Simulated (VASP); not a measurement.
# CsBi2 (Fd-3m) in VASP: further runs, part 2 of 2

VASP 6.6.1.

### Step 5. Single point, PBEsol

This run uses another cell than the first one, of 30.48 Å³/atom.

INCAR

```
ALGO = Normal
EDIFF = 1E-6
ENCUT = 500
GGA = PS
GGA_COMPAT = F
ISIF = 2
ISMEAR = -1
LASPH = T
LCHARG = T
LELF = T
LREAL = F
LVHAR = T
LWAVE = F
NBANDS = 48
NELM = 120
PREC = Accurate
SIGMA = 0.1
```

KPOINTS

```
k-points
0
Gamma
  5 5 5
```

POSCAR

```
CsBi2
1.0
    0.0000000000      4.5050459079      4.5050459079
    4.5050459079      0.0000000000      4.5050459079
    4.5050459079      4.5050459079      0.0000000000
Cs Bi
2 4
Direct
    1.0000000000      1.0000000000      1.0000000000
    0.2500000000      0.2500000000      0.2500000000
    0.1250000000      0.6250000000      0.6250000000
    0.6250000000      0.6250000000      0.6250000000
    0.6250000000      0.1250000000      0.6250000000
    0.6250000000      0.6250000000      0.1250000000
```

Potentials or basis: VASP PAW PBE potentials, release 64 (Cs_sv, Bi_d).

The run is started by

```sh
$ cat potpaw_PBE.64/Cs_sv/POTCAR potpaw_PBE.64/Bi_d/POTCAR > POTCAR
$ mpirun -np 1 vasp_std > vasp.out
```

OUTCAR:

```text
EDIFF = 1E-6
   ENCUT = 500
   GGA = PS
   ISIF = 2
   ISMEAR = -1
   LASPH = T
   LREAL = F
   NELM = 120
   PREC = Accurate

 ion  position               nearest neighbor table
   1  0.000  0.000  0.000-
   2  0.250  0.250  0.250-
   3  0.125  0.625  0.625-   4 3.19   6 3.19   5 3.19   4 3.19   5 3.19   6 3.19
   4  0.625  0.625  0.625-   3 3.19   5 3.19   6 3.19   6 3.19   5 3.19   3 3.19
   5  0.625  0.125  0.625-   4 3.19   6 3.19   3 3.19   4 3.19   6 3.19   3 3.19
[... 701 lines left out ...]
  -------------------------------------------------------------------------------------
  Total       11.4985777     11.4985777     11.4985777      0.0000000      0.0000000      0.0000000
  in kB      100.7458225    100.7458225    100.7458225      0.0000000      0.0000000      0.0000000
  external PRESSURE =     100.7458225 kB  Pullay stress =       0.0000000 kB

 VOLUME and BASIS-vectors are now :
 -----------------------------------------------------------------------------
  energy-cutoff  :      500.00
  volume of cell :      182.86
      direct lattice vectors                 reciprocal lattice vectors
     0.000000000  4.505045908  4.505045908    -0.110986660  0.110986660  0.110986660
     4.505045908  0.000000000  4.505045908     0.110986660 -0.110986660  0.110986660
     4.505045908  4.505045908  0.000000000     0.110986660  0.110986660 -0.110986660

 POSITION                                       TOTAL-FORCE (eV/Angst)
 -----------------------------------------------------------------------------------
      0.00000      0.00000      0.00000        -0.000000     -0.000000     -0.000000
      2.25252      2.25252      2.25252         0.000000      0.000000      0.000000
      5.63131      3.37878      3.37878         0.000000      0.000000     -0.000000
      5.63131      5.63131      5.63131        -0.000000      0.000000     -0.000000
      3.37878      5.63131      3.37878        -0.000000     -0.000000     -0.000000
      3.37878      3.37878      5.63131         0.000000     -0.000000     -0.000000
 -----------------------------------------------------------------------------------
    total drift:                                0.000000      0.000000      0.000000

  FREE ENERGIE OF THE ION-ELECTRON SYSTEM (eV)
  ---------------------------------------------------
  free  energy   TOTEN  =       -19.9182461447 eV

  energy  without entropy=      -19.7268938484  energy(sigma->0) =      -19.82257000
```

OSZICAR:

```text
N       E                     dE             d eps       ncg     rms          rms(c)
DAV:   1     0.946939252449E+03    0.94694E+03   -0.37824E+04   960   0.184E+03
DAV:   2     0.114230368783E+03   -0.83271E+03   -0.81008E+03   968   0.526E+02
DAV:   3    -0.124761391423E+02   -0.12671E+03   -0.12320E+03  1136   0.205E+02
DAV:   4    -0.198172381612E+02   -0.73411E+01   -0.72523E+01  1136   0.497E+01
DAV:   5    -0.201061542853E+02   -0.28892E+00   -0.28874E+00  1272   0.101E+01    0.203E+00
DAV:   6    -0.199700656858E+02    0.13609E+00   -0.18032E-01  1208   0.271E+00    0.107E+00
DAV:   7    -0.199173610196E+02    0.52705E-01   -0.18828E-01  1232   0.268E+00    0.258E-01
DAV:   8    -0.199184506570E+02   -0.10896E-02   -0.26211E-02  1112   0.110E+00    0.134E-01
DAV:   9    -0.199183220051E+02    0.12865E-03   -0.20718E-03  1200   0.315E-01    0.498E-02
DAV:  10    -0.199182544414E+02    0.67564E-04   -0.35093E-04  1352   0.154E-01    0.154E-02
DAV:  11    -0.199182468492E+02    0.75921E-05   -0.43526E-05  1320   0.376E-02    0.367E-03
DAV:  12    -0.199182461447E+02    0.70455E-06   -0.22899E-06   824   0.129E-02
   1 F= -.19918246E+02 E0= -.19822570E+02  d E =-.191352E+00
```

stdout:

```text
POSCAR found type information on POSCAR CsBi
 POSCAR found :  2 types and       6 ions
 scaLAPACK will be used
 -----------------------------------------------------------------------------
|                                                                             |
|                                                                             |
|     You enforced a specific xc type in the INCAR file but a different       |
|     I HOPE YOU KNOW WHAT YOU ARE DOING!                                     |
|                                                                             |
 -----------------------------------------------------------------------------

 LDA part: xc-table for (Slater+PW92), standard interpolation
 POSCAR, INCAR and KPOINTS ok, starting setup
 FFT: planning ... GRIDC
 FFT: planning ... GRID_SOFT
 FFT: planning ... GRID
 WAVECAR not read
 entering main loop
```

It took 85 s on 1 thread of Intel Xeon Platinum 8259CL at 2.50GHz (Skylake/Cascade Lake), shared host; peak memory 0.34 GiB.

What came out:

| Item | Value |
| --- | --- |
| Free energy | -19.9182 eV |
| Pressure | 10.1 GPa |
| Band gap on the k mesh | zero (bands 39 and 40 overlap by 2.28 eV) |

Caveat: the cell stands under pressure; the PAW data sets were made with another functional, which shifts forces and pressure a little; spin-orbit coupling is left out, which moves the levels of the heavy elements.

### Step 6. Overview

| cell | gap on the mesh (eV) | pressure (GPa) |
| --- | --- | --- |
| a = 5.856 Å, angles 60.0°, 6 atoms | none | 40.5 |
| a = 5.978 Å, angles 60.0°, 6 atoms | none | 30.3 |
| a = 6.138 Å, angles 60.0°, 6 atoms | none | 20.2 |
| a = 6.371 Å, angles 60.0°, 6 atoms | none | 10.1 |

Alike in all rows: task single point; level PBEsol; potentials or basis VASP PAW PBE potentials, release 64 (Cs_sv, Bi_d); no spin polarisation; k mesh 5 × 5 × 5; cutoff (eV) 500; smearing fermi-dirac 0.1 eV.

Caveats: the cell stands under pressure; the PAW data sets were made with another functional, which shifts forces and pressure a little; spin-orbit coupling is left out, which moves the levels of the heavy elements.

Total energies depend on the potentials used, so only differences within one code and one set of settings carry meaning.
